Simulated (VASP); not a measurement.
**Driving VASP from ASE on Cr (Chromium)**

Do ASE scripts that read Cr (Chromium) from different structure formats give one answer, and do several routes find one equilibrium volume? All runs use PBE. Left out of this account: 2 further runs (self-consistent run: it stopped with no message; self-consistent run: a reference on another mesh). The start is a cell from a database of measured crystal structures.

Calculated with VASP 6.6.1; PBE, spin-polarised from a ferromagnetic start (one magnetic atom a cell); plane waves and PAW (Cr_pv), in the first sound run; inputs show where later runs differ.

This is a report of a sequence of runs, with most program output left out.

## Step 1: Set-up

The structure is cubic, space group Im-3m (No. 229). Conventional cell: a = 2.884 Å, b = 2.884 Å, c = 2.884 Å, α = 90.00°, β = 90.00°, γ = 90.00°. Cr has 8 Cr at 2.50 Å nearest.

Coordinates:

```cif
data_structure
_symmetry_space_group_name_H-M 'Im-3m'
_symmetry_Int_Tables_number 229
_cell_length_a 2.8839
_cell_length_b 2.8839
_cell_length_c 2.8839
_cell_angle_alpha 90.000
_cell_angle_beta 90.000
_cell_angle_gamma 90.000
_cell_volume 23.99
loop_
_atom_site_label
_atom_site_type_symbol
_atom_site_symmetry_multiplicity
_atom_site_Wyckoff_symbol
_atom_site_fract_x
_atom_site_fract_y
_atom_site_fract_z
_atom_site_occupancy
Cr1 Cr 2 a 0.00000 0.00000 0.00000 1
```

## Step 2: Self-consistent run (PBE, through ASE)

A single point through ASE, with the structure read from a POSCAR.

run.py reads:

```python
import numpy as np
from ase.calculators.vasp import Vasp
from ase.io import read
from ase.dft.bandgap import bandgap

atoms = read('structure.vasp')

calc = Vasp(
    xc='pbe',
    pp='PBE',
    prec='Accurate',
    encut=400,
    ediff=1e-06,
    nelm=100,
    ismear=-1,
    sigma=0.05,
    lreal=False,
    algo='Normal',
    nbands=14,
    ispin=2,
    lasph=True,
    lmaxmix=4,
    lorbit=11,
    lwave=False,
    lcharg=False,
    kpar=2,
    isif=2,
    pp_version='64',
    setups={'Cr': '_pv'},
    kpts=(19, 19, 19),
    gamma=True,
    txt='vasp.out',
    magmom=[3.0],
)
atoms.calc = calc

print("energy (eV):", round(atoms.get_potential_energy(), 6))
print("Fermi level (eV):", round(calc.get_fermi_level(), 4))
print("forces (eV/A):")
print(np.round(atoms.get_forces(), 4))
print("stress (GPa, Voigt, tension positive):", np.round(atoms.get_stress() * 160.21766, 3))
print("magnetic moment (muB):", round(atoms.get_magnetic_moment(), 3))
gap, p1, p2 = bandgap(calc, direct=False)
print("gap on the mesh (eV):", round(gap, 4))
```

structure.vasp reads:

```
Cr
1.0
   -1.4419500000      1.4419500000      1.4419500000
    1.4419500000     -1.4419500000      1.4419500000
    1.4419500000      1.4419500000     -1.4419500000
Cr
1
Direct
    0.0000000000      0.0000000000      0.0000000000
```

Potentials, in the order of the species: Cr_pv (PBE family, release 64).

Command:

```console
> export ASE_VASP_COMMAND="mpirun -np 2 vasp_std"
> python run.py
```

Wall time 7.4 s (2 MPI ranks of Intel Xeon 6975P-C (Granite Rapids), shared host); peak memory 0.27 GiB; 13 s of CPU time.

The moments of the start collapse, so the state is non-magnetic; other starts or orders were not tried. At this level the cell is under a tension of 10.8 GPa, so at these settings it is away from equilibrium.

This step gave:

| Item | Value |
| --- | --- |
| SCF cycles | 14 |
| electrons | 12 |
| bands | 14 |
| irreducible k-points | 220 |
| symmetry operations | 48 |
| free energy (TOTEN) | -9.503 eV |
| energy at zero smearing | -9.501 eV |
| Fermi energy | 10.43 eV |
| pressure | -10.81 GPa |
| metallic | yes |

The spin moment in the PAW sphere vanishes on all atoms.

The pressure is -10.81 GPa and the largest force 0.000 eV/Å, so the cell is not at a minimum at these settings.

## Step 3: Total energy, forces and stress (PBE, through ASE)

This step: PBE, spin-polarised from a ferromagnetic start; plane waves and PAW (Cr_pv) (VASP 6.6.1).

System of this step: Cr (Chromium). The structure is cubic, space group Im-3m (No. 229). Conventional cell: a = 2.884 Å, b = 2.884 Å, c = 2.884 Å, α = 90.00°, β = 90.00°, γ = 90.00°. Nearest to Cr lie 8 Cr at 2.50 Å.

The single point through ASE, with the structure read from a CIF with its space group. The file expands to the conventional cell of 2 atoms, on a 8×8×8 mesh.

run.py, as its differences from that of step 2:

```diff
@@ -5,3 +5,3 @@
 
-atoms = read('structure.vasp')
+atoms = read('Cr.cif')
 
@@ -18,3 +18,3 @@
     algo='Normal',
-    nbands=14,
+    nbands=23,
     ispin=2,
@@ -29,6 +29,6 @@
     setups={'Cr': '_pv'},
-    kpts=(19, 19, 19),
+    kpts=(8, 8, 8),
     gamma=True,
     txt='vasp.out',
-    magmom=[3.0],
+    magmom=[3.0, 3.0],
 )
```

Cr.cif reads:

```cif
data_Cr
_cell_length_a 2.88390000
_cell_length_b 2.88390000
_cell_length_c 2.88390000
_cell_angle_alpha 90.00000000
_cell_angle_beta 90.00000000
_cell_angle_gamma 90.00000000
_space_group_name_H-M_alt 'Im-3m'
_space_group_name_Hall '-I 4 2 3'
_space_group_IT_number 229
loop_
_space_group_symop_operation_xyz
'x,y,z'
'-x,-y,-z'
'-y,x,z'
'y,-x,-z'
'-x,-y,z'
'x,y,-z'
'y,-x,z'
'-y,x,-z'
'x,-y,-z'
'-x,y,z'
'-y,-x,-z'
'y,x,z'
'-x,y,-z'
'x,-y,z'
'y,x,-z'
'-y,-x,z'
'z,x,y'
'-z,-x,-y'
'z,-y,x'
'-z,y,-x'
'z,-x,-y'
'-z,x,y'
'z,y,-x'
'-z,-y,x'
'-z,x,-y'
'z,-x,y'
'-z,-y,-x'
'z,y,x'
'-z,-x,y'
'z,x,-y'
'-z,y,x'
'z,-y,-x'
'y,z,x'
'-y,-z,-x'
'x,z,-y'
'-x,-z,y'
'-y,z,-x'
'y,-z,x'
'-x,z,y'
'x,-z,-y'
'-y,-z,x'
'y,z,-x'
'-x,-z,-y'
'x,z,y'
'y,-z,-x'
'-y,z,x'
'x,-z,y'
'-x,z,-y'
'x+1/2,y+1/2,z+1/2'
'-x+1/2,-y+1/2,-z+1/2'
'-y+1/2,x+1/2,z+1/2'
'y+1/2,-x+1/2,-z+1/2'
'-x+1/2,-y+1/2,z+1/2'
'x+1/2,y+1/2,-z+1/2'
'y+1/2,-x+1/2,z+1/2'
'-y+1/2,x+1/2,-z+1/2'
'x+1/2,-y+1/2,-z+1/2'
'-x+1/2,y+1/2,z+1/2'
'-y+1/2,-x+1/2,-z+1/2'
'y+1/2,x+1/2,z+1/2'
'-x+1/2,y+1/2,-z+1/2'
'x+1/2,-y+1/2,z+1/2'
'y+1/2,x+1/2,-z+1/2'
'-y+1/2,-x+1/2,z+1/2'
'z+1/2,x+1/2,y+1/2'
'-z+1/2,-x+1/2,-y+1/2'
'z+1/2,-y+1/2,x+1/2'
'-z+1/2,y+1/2,-x+1/2'
'z+1/2,-x+1/2,-y+1/2'
'-z+1/2,x+1/2,y+1/2'
'z+1/2,y+1/2,-x+1/2'
'-z+1/2,-y+1/2,x+1/2'
'-z+1/2,x+1/2,-y+1/2'
'z+1/2,-x+1/2,y+1/2'
'-z+1/2,-y+1/2,-x+1/2'
'z+1/2,y+1/2,x+1/2'
'-z+1/2,-x+1/2,y+1/2'
'z+1/2,x+1/2,-y+1/2'
'-z+1/2,y+1/2,x+1/2'
'z+1/2,-y+1/2,-x+1/2'
'y+1/2,z+1/2,x+1/2'
'-y+1/2,-z+1/2,-x+1/2'
'x+1/2,z+1/2,-y+1/2'
'-x+1/2,-z+1/2,y+1/2'
'-y+1/2,z+1/2,-x+1/2'
'y+1/2,-z+1/2,x+1/2'
'-x+1/2,z+1/2,y+1/2'
'x+1/2,-z+1/2,-y+1/2'
'-y+1/2,-z+1/2,x+1/2'
'y+1/2,z+1/2,-x+1/2'
'-x+1/2,-z+1/2,-y+1/2'
'x+1/2,z+1/2,y+1/2'
'y+1/2,-z+1/2,-x+1/2'
'-y+1/2,z+1/2,x+1/2'
'x+1/2,-z+1/2,y+1/2'
'-x+1/2,z+1/2,-y+1/2'
loop_
_atom_site_label
_atom_site_type_symbol
_atom_site_symmetry_multiplicity
_atom_site_Wyckoff_symbol
_atom_site_fract_x
_atom_site_fract_y
_atom_site_fract_z
_atom_site_occupancy
Cr1 Cr 2 a 0.0000000000 0.0000000000 0.0000000000 1
```

The job ended after 7.2 s (2 MPI ranks; peak memory 0.26 GiB).

The k-mesh is coarse for a metal. At this level the cell is under a tension of 10.7 GPa, so at these settings it is away from equilibrium.

Numbers from this step:

- electrons: 24
- bands: 23
- irreducible k-points: 35
- free energy (TOTEN): -19.00 eV
- energy at zero smearing: -19.00 eV
- Fermi energy: 10.44 eV
- pressure: -10.67 GPa

The spin moment in the PAW sphere vanishes on all atoms.

The energy lies +1.71 meV an atom from the first script, since this cell and mesh sample the zone at other points.

## Step 4: Relaxing cell and atoms (PBE, through ASE)

This step: PBE, spin-polarised from a ferromagnetic start (one magnetic atom a cell); plane waves and PAW (Cr_pv) (VASP 6.6.1).

System of this step: Cr (Chromium). Symmetry: Im-3m, No. 229, cubic system. Conventional cell: a = 2.884 Å, b = 2.884 Å, c = 2.884 Å, α = 90.00°, β = 90.00°, γ = 90.00°. Nearest to Cr lie 8 Cr at 2.50 Å.

Properties are meant for the cell that this level of theory prefers, so cell and atoms are relaxed first (ISIF = 3) until forces and stress are small; EDIFFG sets the threshold.

run.py, as its differences from that of step 3:

```diff
@@ -3,3 +3,2 @@
 from ase.io import read
-from ase.dft.bandgap import bandgap
 
@@ -18,3 +17,3 @@
     algo='Normal',
-    nbands=23,
+    nbands=14,
     ispin=2,
@@ -26,9 +25,12 @@
     kpar=2,
-    isif=2,
+    ibrion=2,
+    nsw=60,
+    isif=3,
+    ediffg=-0.01,
     pp_version='64',
     setups={'Cr': '_pv'},
-    kpts=(8, 8, 8),
+    kpts=(19, 19, 19),
     gamma=True,
     txt='vasp.out',
-    magmom=[3.0, 3.0],
+    magmom=[3.0],
 )
@@ -42,3 +44,5 @@
 print("magnetic moment (muB):", round(atoms.get_magnetic_moment(), 3))
-gap, p1, p2 = bandgap(calc, direct=False)
-print("gap on the mesh (eV):", round(gap, 4))
+print("cell (A, degrees):", np.round(atoms.cell.cellpar(), 4))
+print("volume (A^3):", round(atoms.get_volume(), 4))
+print("positions:")
+print(np.round(atoms.get_scaled_positions(), 5))
```

Cr.cif reads:

```cif
data_Cr
_cell_length_a 2.49753066
_cell_length_b 2.49753066
_cell_length_c 2.49753066
_cell_angle_alpha 109.47122063
_cell_angle_beta 109.47122063
_cell_angle_gamma 109.47122063
_space_group_name_H-M_alt 'P1'
_space_group_name_Hall 'P 1'
_space_group_IT_number 1
loop_
_space_group_symop_operation_xyz
'x,y,z'
loop_
_atom_site_label
_atom_site_type_symbol
_atom_site_symmetry_multiplicity
_atom_site_Wyckoff_symbol
_atom_site_fract_x
_atom_site_fract_y
_atom_site_fract_z
_atom_site_occupancy
Cr1 Cr 1 a 0.0000000000 0.0000000000 0.0000000000 1
```

The job ended after 17 s (2 MPI ranks; peak memory 0.29 GiB).

The run keeps the 48 symmetry operations of its start, so it cannot find a distortion of lower symmetry.

Relaxation path:

```
step  energy less that of the first step (eV)  largest force (eV/Å)  pressure (GPa)  volume (Å³)
   1                                   0.0000                0.0000          -10.81        11.99
   2                                   0.0382                0.0000           23.45        10.64
   3                                  -0.0185                0.0000           -0.38        11.48
   4                                  -0.0185                0.0000            0.05        11.46
```

```
conventional cell, symmetrised  before  after  change
                         a (Å)   2.884  2.841  -1.5 %
                         b (Å)   2.884  2.841  -1.5 %
                         c (Å)   2.884  2.841  -1.5 %
              volume (Å³/atom)   11.99  11.46  -4.4 %
```

The relaxed structure:

```cif
data_structure
_symmetry_space_group_name_H-M 'P 1'
_symmetry_Int_Tables_number 1
_cell_length_a 2.4604
_cell_length_b 2.4604
_cell_length_c 2.4604
_cell_angle_alpha 109.471
_cell_angle_beta 109.471
_cell_angle_gamma 109.471
_cell_volume 11.46
loop_
_atom_site_label
_atom_site_type_symbol
_atom_site_fract_x
_atom_site_fract_y
_atom_site_fract_z
_atom_site_occupancy
Cr1 Cr 0.00000 0.00000 0.00000 1
```

This step gave:

* electrons: 12
* bands: 14
* irreducible k-points: 220
* free energy (TOTEN): -9.522 eV
* energy at zero smearing: -9.519 eV
* Fermi energy: 11.06 eV
* pressure: 0.04901 GPa
* SCF cycles over all ionic steps: 33

The spin moment in the PAW sphere vanishes on all atoms.

It ends with forces that vanish by symmetry and a pressure of 0.05 GPa.

## Step 5: Equation of state by an ASE loop (PBE)

An ASE loop scales the volume and fits the energies, which gives the bulk modulus from energies alone.

run.py reads:

```python
import numpy as np
from ase.calculators.vasp import Vasp
from ase.io import read
from ase.eos import EquationOfState
from ase.units import GPa

atoms = read('structure.vasp')

calc = Vasp(
    xc='pbe',
    pp='PBE',
    prec='Accurate',
    encut=400,
    ediff=1e-06,
    nelm=100,
    ismear=-1,
    sigma=0.05,
    lreal=False,
    algo='Normal',
    nbands=14,
    ispin=2,
    lasph=True,
    lmaxmix=4,
    lorbit=11,
    lwave=False,
    lcharg=False,
    kpar=2,
    isif=2,
    pp_version='64',
    setups={'Cr': '_pv'},
    kpts=(19, 19, 19),
    gamma=True,
    txt='vasp.out',
    magmom=[3.0],
)
atoms.calc = calc

cell, volumes, energies = atoms.get_cell(), [], []
for x in [0.94, 0.96, 0.98, 1.0, 1.02, 1.04, 1.06]:
    atoms.set_cell(cell * x ** (1 / 3), scale_atoms=True)
    volumes.append(atoms.get_volume())
    energies.append(atoms.get_potential_energy())
    print(f"{x:.2f}  V = {volumes[-1]:.4f} A^3  E = {energies[-1]:.6f} eV")
v0, e0, b0 = EquationOfState(volumes, energies, eos="birchmurnaghan").fit()
print(f"V0 = {v0:.4f} A^3  E0 = {e0:.6f} eV  B0 = {b0 / GPa:.2f} GPa")
```

structure.vasp is that of step 2.

Elapsed: 56 s, on 2 MPI ranks; peak memory 0.27 GiB; 1.8 min of CPU time.

The cell holds one magnetic atom, so no antiferromagnetic order fits into it.

Numbers from this step:

| Item | Value |
| --- | --- |
| bulk modulus | 260.0 GPa |
| equilibrium volume of the fit | 11.53 Å³/atom |

The fitted volume lies +0.60 % from the relaxed one.

## Step 6: BFGS in ASE (PBE)

Here ASE drives the relaxation and calls VASP for forces and stress at each step.

run.py reads:

```python
import numpy as np
from ase.calculators.vasp import Vasp
from ase import Atoms
from ase.optimize import BFGS
from ase.filters import FrechetCellFilter

atoms = Atoms(['Cr'],
              cell=[[-1.44195, 1.44195, 1.44195], [1.44195, -1.44195, 1.44195], [1.44195, 1.44195, -1.44195]],
              scaled_positions=[[0.0, 0.0, 0.0]],
              pbc=True)

calc = Vasp(
    xc='pbe',
    pp='PBE',
    prec='Accurate',
    encut=400,
    ediff=1e-06,
    nelm=100,
    ismear=-1,
    sigma=0.05,
    lreal=False,
    algo='Normal',
    nbands=14,
    ispin=2,
    lasph=True,
    lmaxmix=4,
    lorbit=11,
    lwave=False,
    lcharg=False,
    kpar=2,
    isif=2,
    pp_version='64',
    setups={'Cr': '_pv'},
    kpts=(19, 19, 19),
    gamma=True,
    txt='vasp.out',
    magmom=[3.0],
)
atoms.calc = calc

BFGS(FrechetCellFilter(atoms)).run(fmax=0.02, steps=30)
print("cell (A, degrees):", np.round(atoms.cell.cellpar(), 4))
print("volume (A^3):", round(atoms.get_volume(), 4))
print("energy (eV):", round(atoms.get_potential_energy(), 6))
print("Fermi level (eV):", round(calc.get_fermi_level(), 4))
print("forces (eV/A):")
print(np.round(atoms.get_forces(), 4))
print("stress (GPa, Voigt, tension positive):", np.round(atoms.get_stress() * 160.21766, 3))
print("magnetic moment (muB):", round(atoms.get_magnetic_moment(), 3))
```

It took 21 s on 2 MPI ranks; peak memory 0.26 GiB.

Numbers from this step:

| Quantity | Value |
| --- | --- |
| optimizer steps | 2 |
| volume after bfgs | 11.46 Å³/atom |

## Step 7: Side by side

```
                                                run  atoms      mesh  energy (eV/atom)  pressure (GPa)
                  ASE, structure read from a POSCAR      1  19×19×19          -9.50059         -10.815
ASE, structure read from a CIF with its space group      2     8×8×8          -9.49888         -10.668
```

## Step 8: Results

```
energy, ASE, structure read from a POSCAR                   : -9.50059 eV/atom
energy, ASE, structure read from a CIF with its space group : -9.49888 eV/atom
volume from VASP's own relaxation                           : 11.46 Å³/atom
volume from the fit of the ASE volume loop                  : 11.53 Å³/atom
volume from BFGS in ASE                                     : 11.46 Å³/atom
```

**Reading.** With the structure read from a CIF with its space group, ASE's run differs from the first script by +1.7 meV an atom, on the larger cell and its own mesh. The routes to the equilibrium volume agree within 0.66 %. VASP's relaxation keeps the plane waves of its start, while ASE starts VASP afresh at each cell, and a loop at fixed shape can't relax anything but the volume. Only the typed magnetic starts were tried, so the magnetic ground state may differ and with it the other results.

[Lines on the potential files, build, host, timing and source positions are cut from VASP's logs without a mark.]

[Logs are printed without paths, hosts, clocks, repeated set-up lines and the standing remarks that a program may print on its own settings, such as how far it seeks lower states.]

[Hosts, paths, dates, database ids (printed as entryN), source tags and the programs' standing remarks are cut or masked in the printed files.]

[A measured line is paired with the nearest computed mode of its activity, which favours agreement.]

[In band tables of VASP the shares of atoms and orbitals are scaled to a sum of 1 inside the atoms' spheres.]
